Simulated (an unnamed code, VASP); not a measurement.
## Cross-check of HfS2 between VASP and the unnamed code

Wanted: the spread between two codes on one cell, functional and k mesh. The cell is taken from a series of runs on this material, whose earlier steps may have relaxed, scaled, displaced or heated it; both programs get it as it stands.

Calculated with the unnamed code; plane waves, with VASP 6.6.1 beside it; LDA and PBE.

## 1. The structure

It takes space group P-3m1 (No. 164, trigonal). Conventional cell: a = 3.557 Å, b = 3.557 Å, c = 5.680 Å, α = 90.00°, β = 90.00°, γ = 120.00°. Nearest to Hf lie 6 S at 2.51 Å. Nearest to S lie 3 Hf at 2.51 Å. Farther neighbours and most contacts between anions are not listed.

Coordinates:

```xyz
3
Lattice="3.5568 0.0000 0.0000 -1.7784 3.0802 0.0000 0.0000 0.0000 5.6802" Properties=species:S:1:pos:R:3 pbc="T T T"
Hf    0.0000    0.0000    0.0000
S     1.7784    1.0267    4.2345
S     0.0000    2.0535    1.4457
```

## 2. VASP: zone-centre phonons, LDA

Second derivatives magnify differences that forces hide, and they need a tight electronic threshold.

Lines of VASP's logs that name or quote its potential files are left out.

The input, INCAR:

```
SYSTEM = HfS2
PREC = Accurate
ENCUT = 500
EDIFF = 1E-08
NELM = 120
ISMEAR = 0
SIGMA = 0.01
LREAL = .FALSE.
ALGO = Normal
GGA = CA
NBANDS = 17
LASPH = .TRUE.
LORBIT = 11
LWAVE = .FALSE.
LCHARG = .FALSE.
ISIF = 2
IBRION = 8
GGA_COMPAT = .FALSE.
EFERMI = MIDGAP
KPAR = 2
```

The input, POSCAR:

```
HfS2
1.0
    3.5567608272      0.0000000000      0.0000000000
   -1.7783804136      3.0802452316      0.0000000000
    0.0000000000      0.0000000000      5.6801538521
Hf S
1 2
Direct
    0.0000000000      0.0000000000      0.0000000000
    0.6666666667      0.3333333333      0.7454880474
    0.3333333333      0.6666666667      0.2545119526
```

The input, KPOINTS:

```
Automatic mesh
0
Gamma
9 9 4
0 0 0
```

The projector-augmented-wave data sets are Hf_pv and S (LDA family, release 64).

Launch:

```bash
$ mpirun -np 2 vasp_std
```

Numbers of over 12 decimals in the logs are rounded to 6 here.

The program printed:

```text
[banner, memory and clock lines left out]
running    2 mpi-ranks, on    1 nodes
 distrk:  each k-point on    1 cores,    2 groups
 distr:  one band on    1 cores,    1 groups

 POSCAR found type information on POSCAR HfS
 POSCAR found :  2 types and       3 ions
 LDA part: xc-table for (Slater(with rela. corr.)+CA(PZ))
 , standard interpolation
 POSCAR, INCAR and KPOINTS ok, starting setup
 FFT: planning ... GRIDC
 FFT: planning ... GRID_SOFT
 FFT: planning ... GRID
 WAVECAR not read
 entering main loop
       N       E                     dE             d eps       ncg     rms          rms(c)
DAV:   1     0.883470285662E+02    0.88347E+02   -0.10810E+04  1462   0.113E+03
DAV:   2    -0.215774695926E+02   -0.10992E+03   -0.10745E+03  1974   0.240E+02
DAV:   3    -0.265000474613E+02   -0.49226E+01   -0.49091E+01  1995   0.447E+01
DAV:   4    -0.265533889787E+02   -0.53342E-01   -0.53321E-01  1984   0.539E+00
DAV:   5    -0.265544054750E+02   -0.10165E-02   -0.10162E-02  2038   0.693E-01    0.547E+01
DAV:   6    -0.250110885652E+02    0.15433E+01   -0.43908E+00  1708   0.101E+01    0.395E+01
DAV:   7    -0.249330354221E+02    0.78053E-01   -0.15037E+00  1963   0.710E+00    0.313E+00
DAV:   8    -0.248812324500E+02    0.51803E-01   -0.21319E-01  1749   0.276E+00    0.191E+00
DAV:   9    -0.248773197490E+02    0.39127E-02   -0.33380E-02  1920   0.105E+00    0.619E-01
DAV:  10    -0.248774771626E+02   -0.15741E-03   -0.29883E-03  1767   0.306E-01    0.269E-01
DAV:  11    -0.248775164814E+02   -0.39319E-04   -0.23289E-04  1950   0.973E-02    0.375E-01
DAV:  12    -0.248774739751E+02    0.42506E-04   -0.14467E-04  1757   0.688E-02    0.302E-02
DAV:  13    -0.248774747805E+02   -0.80546E-06   -0.10468E-05  1925   0.201E-02    0.454E-03
DAV:  14    -0.248774747923E+02   -0.11776E-07   -0.21404E-07  1935   0.316E-03    0.549E-03
DAV:  15    -0.248774747856E+02    0.67462E-08   -0.35200E-08  1868   0.114E-03
   1 F= -.24877475E+02 E0= -.24877475E+02  d E =0.000000E+00
 Linear response reoptimize wavefunctions to high precision
DAV:   1    -0.248774747856E+02    0.43201E-11   -0.66226E-09  1776   0.427E-04
DAV:   2    -0.248774747856E+02   -0.22965E-10   -0.11939E-10   918   0.774E-05
 Linear response DOF=           4
 Linear response progress:
  Degree of freedom:   1/  4
       N       E                     dE             d eps       ncg     rms          rms(c)
RMM:   1    -0.218696274133E+00   -0.21870E+00    0.37986E+00  3639   0.118E+01
RMM:   2    -0.219942160523E+00   -0.12459E-02   -0.36545E-02  4968   0.126E+00    0.556E-01
RMM:   3    -0.219399475617E+00    0.54268E-03   -0.15668E-03  6472   0.194E-01    0.225E-01
RMM:   4    -0.219000382528E+00    0.39909E-03   -0.15137E-04  6846   0.677E-02    0.146E-01
RMM:   5    -0.218642579686E+00    0.35780E-03   -0.37468E-05  6871   0.361E-02    0.148E-02
RMM:   6    -0.218615763980E+00    0.26816E-04   -0.29948E-06  7160   0.938E-03    0.403E-03
RMM:   7    -0.218624333232E+00   -0.85693E-05   -0.25863E-07  6768   0.394E-03    0.460E-03
RMM:   8    -0.218622161180E+00    0.21721E-05    0.11235E-06  7166   0.132E-03    0.122E-03
RMM:   9    -0.218622048639E+00    0.11254E-06    0.29060E-07  7507   0.558E-04    0.572E-05
RMM:  10    -0.218621976992E+00    0.71647E-07    0.28729E-07  7634   0.303E-04    0.943E-05
RMM:  11    -0.218622004922E+00   -0.27930E-07    0.18902E-07  7548   0.225E-04    0.539E-05
RMM:  12    -0.218621932319E+00    0.72603E-07    0.45230E-08  7722   0.187E-04    0.122E-05
RMM:  13    -0.218621913202E+00    0.19117E-07    0.60567E-08  7898   0.171E-04    0.585E-06
RMM:  14    -0.218621896003E+00    0.17199E-07    0.49979E-08  7785   0.162E-04    0.858E-06
RMM:  15    -0.218621900049E+00   -0.40462E-08    0.14452E-08  7177   0.158E-04    0.195E-06
 first order change of Fermi-energy   0.98784E-04
 force on displaced ion       1 direction 1 :  -4.010   0.000   0.000
 Linear response progress:
  Degree of freedom:   2/  4
       N       E                     dE             d eps       ncg     rms          rms(c)
RMM:   1    -0.249000799201E+00   -0.24900E+00    0.38203E+00  1671   0.119E+01
RMM:   2    -0.251216859694E+00   -0.22161E-02   -0.39579E-02  2267   0.129E+00    0.550E-01
RMM:   3    -0.250207024913E+00    0.10098E-02   -0.20960E-03  2790   0.225E-01    0.242E-01
RMM:   4    -0.249673980360E+00    0.53304E-03   -0.22100E-04  3019   0.753E-02    0.170E-01
RMM:   5    -0.249215795020E+00    0.45819E-03   -0.13996E-04  3080   0.599E-02    0.218E-02
RMM:   6    -0.249216442435E+00   -0.64742E-06   -0.18078E-05  3092   0.164E-02    0.117E-02
RMM:   7    -0.249257764240E+00   -0.41322E-04   -0.38350E-07  2958   0.960E-03    0.699E-03
RMM:   8    -0.249248880085E+00    0.88842E-05    0.38199E-06  3008   0.382E-03    0.558E-03
RMM:   9    -0.249250251887E+00   -0.13718E-05    0.19549E-06  3444   0.129E-03    0.183E-03
RMM:  10    -0.249251691545E+00   -0.14397E-05    0.19096E-06  3050   0.791E-04    0.324E-04
RMM:  11    -0.249251504137E+00    0.18741E-06    0.20363E-06  3291   0.373E-04    0.196E-04
RMM:  12    -0.249251309704E+00    0.19443E-06    0.10150E-06  3382   0.260E-04    0.530E-05
RMM:  13    -0.249251313586E+00   -0.38815E-08    0.46004E-07  3485   0.215E-04    0.375E-05
RMM:  14    -0.249251296978E+00    0.16608E-07    0.54708E-07  3571   0.195E-04    0.209E-05
RMM:  15    -0.249251301691E+00   -0.47129E-08    0.14851E-07  3503   0.188E-04    0.423E-06
RMM:  16    -0.249251293017E+00    0.86738E-08   -0.18604E-08  3525   0.183E-04    0.296E-06
 first order change of Fermi-energy  -0.23997E-04
 force on displaced ion       1 direction 3 :   0.000   0.000 -16.408
 Linear response progress:
  Degree of freedom:   3/  4
       N       E                     dE             d eps       ncg     rms          rms(c)
RMM:   1    -0.101448077762E+00   -0.10145E+00    0.26322E-02 13641   0.194E+00
RMM:   2    -0.102601433731E+00   -0.11534E-02   -0.25911E-03  9199   0.327E-01    0.507E-01
RMM:   3    -0.102966756590E+00   -0.36532E-03   -0.40251E-04  9377   0.103E-01    0.293E-01
RMM:   4    -0.103597843963E+00   -0.63109E-03   -0.33182E-04  9472   0.888E-02    0.275E-02
RMM:   5    -0.103427289279E+00    0.17055E-03   -0.19102E-05  9814   0.235E-02    0.123E-02
RMM:   6    -0.103414379061E+00    0.12910E-04   -0.78367E-07 10325   0.573E-03    0.652E-03
RMM:   7    -0.103439342613E+00   -0.24964E-04   -0.59396E-07  9798   0.319E-03    0.174E-03
RMM:   8    -0.103427337078E+00    0.12006E-04   -0.56314E-08  9355   0.148E-03    0.669E-04
RMM:   9    -0.103430775529E+00   -0.34385E-05   -0.21851E-07 10342   0.532E-04    0.164E-04
RMM:  10    -0.103430809675E+00   -0.34146E-07    0.26259E-08 11344   0.254E-04    0.460E-05
RMM:  11    -0.103430743464E+00    0.66211E-07   -0.35232E-08 11701   0.204E-04    0.286E-05
RMM:  12    -0.103430812710E+00   -0.69246E-07   -0.20296E-08 12032   0.190E-04    0.217E-05
RMM:  13    -0.103430816485E+00   -0.37749E-08    0.57626E-08 12205   0.185E-04    0.313E-05
 first order change of Fermi-energy  -0.40487E-04
 force on displaced ion       2 direction 1 :  -5.089  -0.001  -0.001
 Linear response progress:
  Degree of freedom:   4/  4
       N       E                     dE             d eps       ncg     rms          rms(c)
RMM:   1    -0.123699417696E+00   -0.12370E+00    0.33184E-02  3512   0.192E+00
RMM:   2    -0.123269661701E+00    0.42976E-03   -0.28183E-03  2383   0.336E-01    0.640E-01
RMM:   3    -0.123469756338E+00   -0.20009E-03   -0.66209E-04  2466   0.104E-01    0.339E-01
RMM:   4    -0.123739336535E+00   -0.26958E-03   -0.12977E-04  2543   0.488E-02    0.807E-02
RMM:   5    -0.123759091725E+00   -0.19755E-04   -0.10657E-05  2608   0.156E-02    0.134E-02
RMM:   6    -0.123726340254E+00    0.32751E-04   -0.33334E-06  2483   0.565E-03    0.737E-03
RMM:   7    -0.123720948090E+00    0.53922E-05   -0.14109E-06  2681   0.235E-03    0.208E-03
RMM:   8    -0.123729463307E+00   -0.85152E-05    0.47490E-08  2475   0.110E-03    0.591E-04
RMM:   9    -0.123729284804E+00    0.17850E-06    0.46954E-08  2809   0.373E-04    0.342E-04
RMM:  10    -0.123728388131E+00    0.89667E-06   -0.12514E-07  2741   0.284E-04    0.123E-04
RMM:  11    -0.123728634145E+00   -0.24601E-06   -0.27611E-07  2843   0.208E-04    0.331E-05
RMM:  12    -0.123728657413E+00   -0.23268E-07    0.52239E-08  3078   0.186E-04    0.112E-05
RMM:  13    -0.123728679633E+00   -0.22220E-07   -0.13020E-07  3150   0.182E-04    0.307E-06
RMM:  14    -0.123728681564E+00   -0.19304E-08   -0.68880E-08  2963   0.180E-04    0.153E-06
 first order change of Fermi-energy  -0.20306E+00
 force on displaced ion       2 direction 3 :   0.000  -0.000 -10.659
 Linear response finished
```

OUTCAR, selected parts (step 2):

```text
ion  position               nearest neighbor table
   1  0.000  0.000  0.000-   2 2.51   3 2.51   2 2.51   3 2.51   2 2.51   3 2.51
   2  0.667  0.333  0.745-   1 2.51   1 2.51   1 2.51
   3  0.333  0.667  0.255-   1 2.51   1 2.51   1 2.51

  LATTYP: Found a hexagonal cell.
 ALAT       =     3.5567608272
 C/A-ratio  =     1.5970019150

 Subroutine GETGRP returns: Found 12 space group operations
 (whereof 12 operations were pure point group operations)

The static configuration has the point symmetry D_3d.

 Found     43 irreducible k-points:

   k-points           NKPTS =     43   k-points in BZ     NKDIM =     43   number of bands    NBANDS=     17

   dimension x,y,z NGX =    28 NGY =   28 NGZ =   42
   dimension x,y,z NGXF=    56 NGYF=   56 NGZF=   84

   ENCUT  =  500.0 eV  36.75 Ry    6.06 a.u.   6.48  6.48 10.36*2*pi/ulx,y,z

   NELECT =      22.0000    total number of electrons

 k-points in reciprocal lattice and weights: Automatic mesh
   0.00000000  0.00000000  0.00000000       0.003
   0.11111111  0.00000000  0.00000000       0.019
   0.22222222  0.00000000  0.00000000       0.019
   0.33333333  0.00000000  0.00000000       0.019
   0.44444444  0.00000000  0.00000000       0.019
   0.11111111  0.11111111  0.00000000       0.019
   0.22222222  0.11111111  0.00000000       0.037
   0.33333333  0.11111111  0.00000000       0.037
   0.44444444  0.11111111  0.00000000       0.019
[...]
0.33333333  0.22222222  0.50000000       0.037
   0.33333333  0.33333333  0.50000000       0.006

 average (electrostatic) potential at core
       1 -38.6374       2 -87.1524       3 -87.1524

  Total       -0.1082457     -0.1082457     -0.1141462      0.0000000     -0.0000000      0.0000000
  in kB       -2.7868988     -2.7868988     -2.9388129      0.0000000     -0.0000000      0.0000000
  external PRESSURE =      -2.8375368 kB  Pullay stress =       0.0000000 kB

  energy-cutoff  :      500.00
  volume of cell :       62.23
      direct lattice vectors                 reciprocal lattice vectors
     3.556760827  0.000000000  0.000000000     0.281154693  0.162324738  0.000000000
    -1.778380414  3.080245232  0.000000000     0.000000000  0.324649476  0.000000000
     0.000000000  0.000000000  5.680153852     0.000000000  0.000000000  0.176051569

 POSITION                                       TOTAL-FORCE (eV/Angst)
 -----------------------------------------------------------------------------------
      0.00000      0.00000      0.00000         0.000000      0.000000      0.000000
      1.77838      1.02675      4.23449        -0.000000     -0.000000      0.035443
     -0.00000      2.05350      1.44567        -0.000000      0.000000     -0.035443
 -----------------------------------------------------------------------------------
    total drift:                                0.000000     -0.000000      0.000000

 Eigenvectors and eigenvalues of the dynamical matrix
 ----------------------------------------------------

   1 f  =    9.999790 THz    62.830532 2PiTHz  333.557081 cm-1    41.355789 meV
             X         Y         Z           dx          dy          dz
      0.000000  0.000000  0.000000    -0.000000    0.000000    0.000000
      1.778380  1.026748  4.234487    -0.000000    0.000000   -0.707107
     -0.000000  2.053497  1.445667     0.000000   -0.000000    0.707107

   2 f  =    9.217097 THz    57.912727 2PiTHz  307.449256 cm-1    38.118832 meV
             X         Y         Z           dx          dy          dz
      0.000000  0.000000  0.000000    -0.000000    0.000000    0.514247
      1.778380  1.026748  4.234487    -0.000000    0.000000   -0.606445
     -0.000000  2.053497  1.445667     0.000000   -0.000000   -0.606445

   3 f  =    7.891336 THz    49.582726 2PiTHz  263.226631 cm-1    32.635928 meV
             X         Y         Z           dx          dy          dz
      0.000000  0.000000  0.000000     0.000000    0.000000   -0.000000
      1.778380  1.026748  4.234487    -0.000001    0.707107    0.000000
     -0.000000  2.053497  1.445667     0.000001   -0.707107   -0.000000

   4 f  =    7.891336 THz    49.582726 2PiTHz  263.226631 cm-1    32.635928 meV
             X         Y         Z           dx          dy          dz
      0.000000  0.000000  0.000000    -0.000000   -0.000000    0.000000
      1.778380  1.026748  4.234487     0.707107    0.000001   -0.000000
     -0.000000  2.053497  1.445667    -0.707107   -0.000001   -0.000000

   5 f  =    4.560287 THz    28.653128 2PiTHz  152.114799 cm-1    18.859823 meV
             X         Y         Z           dx          dy          dz
      0.000000  0.000000  0.000000     0.000002    0.513849   -0.000000
      1.778380  1.026748  4.234487    -0.000003   -0.606613   -0.000000
     -0.000000  2.053497  1.445667    -0.000003   -0.606613   -0.000000

   6 f  =    4.560287 THz    28.653128 2PiTHz  152.114799 cm-1    18.859823 meV
             X         Y         Z           dx          dy          dz
      0.000000  0.000000  0.000000    -0.513849    0.000002   -0.000000
      1.778380  1.026748  4.234487     0.606613   -0.000003    0.000000
     -0.000000  2.053497  1.445667     0.606613   -0.000003    0.000000

   7 f/i=    0.001261 THz     0.007924 2PiTHz    0.042066 cm-1     0.005216 meV
             X         Y         Z           dx          dy          dz
      0.000000  0.000000  0.000000    -0.000000   -0.000000   -0.857642
      1.778380  1.026748  4.234487    -0.000000   -0.000000   -0.363627
     -0.000000  2.053497  1.445667    -0.000000   -0.000000   -0.363627

   8 f/i=    0.001488 THz     0.009348 2PiTHz    0.049625 cm-1     0.006153 meV
             X         Y         Z           dx          dy          dz
      0.000000  0.000000  0.000000    -0.308108   -0.800642    0.000000
      1.778380  1.026748  4.234487    -0.130496   -0.339104    0.000000
     -0.000000  2.053497  1.445667    -0.130496   -0.339104    0.000000

   9 f/i=    0.001488 THz     0.009348 2PiTHz    0.049625 cm-1     0.006153 meV
             X         Y         Z           dx          dy          dz
      0.000000  0.000000  0.000000    -0.800642    0.308108   -0.000000
      1.778380  1.026748  4.234487    -0.339104    0.130496   -0.000000
     -0.000000  2.053497  1.445667    -0.339104    0.130496   -0.000000

 ELASTIC MODULI CONTR FROM IONIC RELAXATION (kBar)
 Direction    XX          YY          ZZ          XY          YZ          ZX
 --------------------------------------------------------------------------------
 XX        -542.6624   -332.8430   -700.6043      0.0000    299.9410     -0.0000
 YY        -332.8430   -542.6624   -700.6043     -0.0000   -299.9410      0.0000
 ZZ        -700.6043   -700.6043  -1121.2870      0.0000      0.0000     -0.0000
 XY           0.0000     -0.0000      0.0000   -104.9097     -0.0000    275.9123
 YZ         299.9410   -299.9410      0.0000     -0.0000   -857.5431      0.0000
 ZX          -0.0000      0.0000     -0.0000    275.9123      0.0000   -725.6485
 --------------------------------------------------------------------------------
```

[end of part 1 of 2]

[Lines on the potential files, build, host, timing and source positions are cut from VASP's logs without a mark.]

[Logs are printed without paths, hosts, clocks, repeated set-up lines and the standing remarks that a program may print on its own settings, such as how far it seeks lower states.]

[Hosts, paths, dates, database ids (printed as entryN), source tags and the programs' standing remarks are cut or masked in the printed files.]

[VASP runs that did not converge can be left out without a line of their own.]
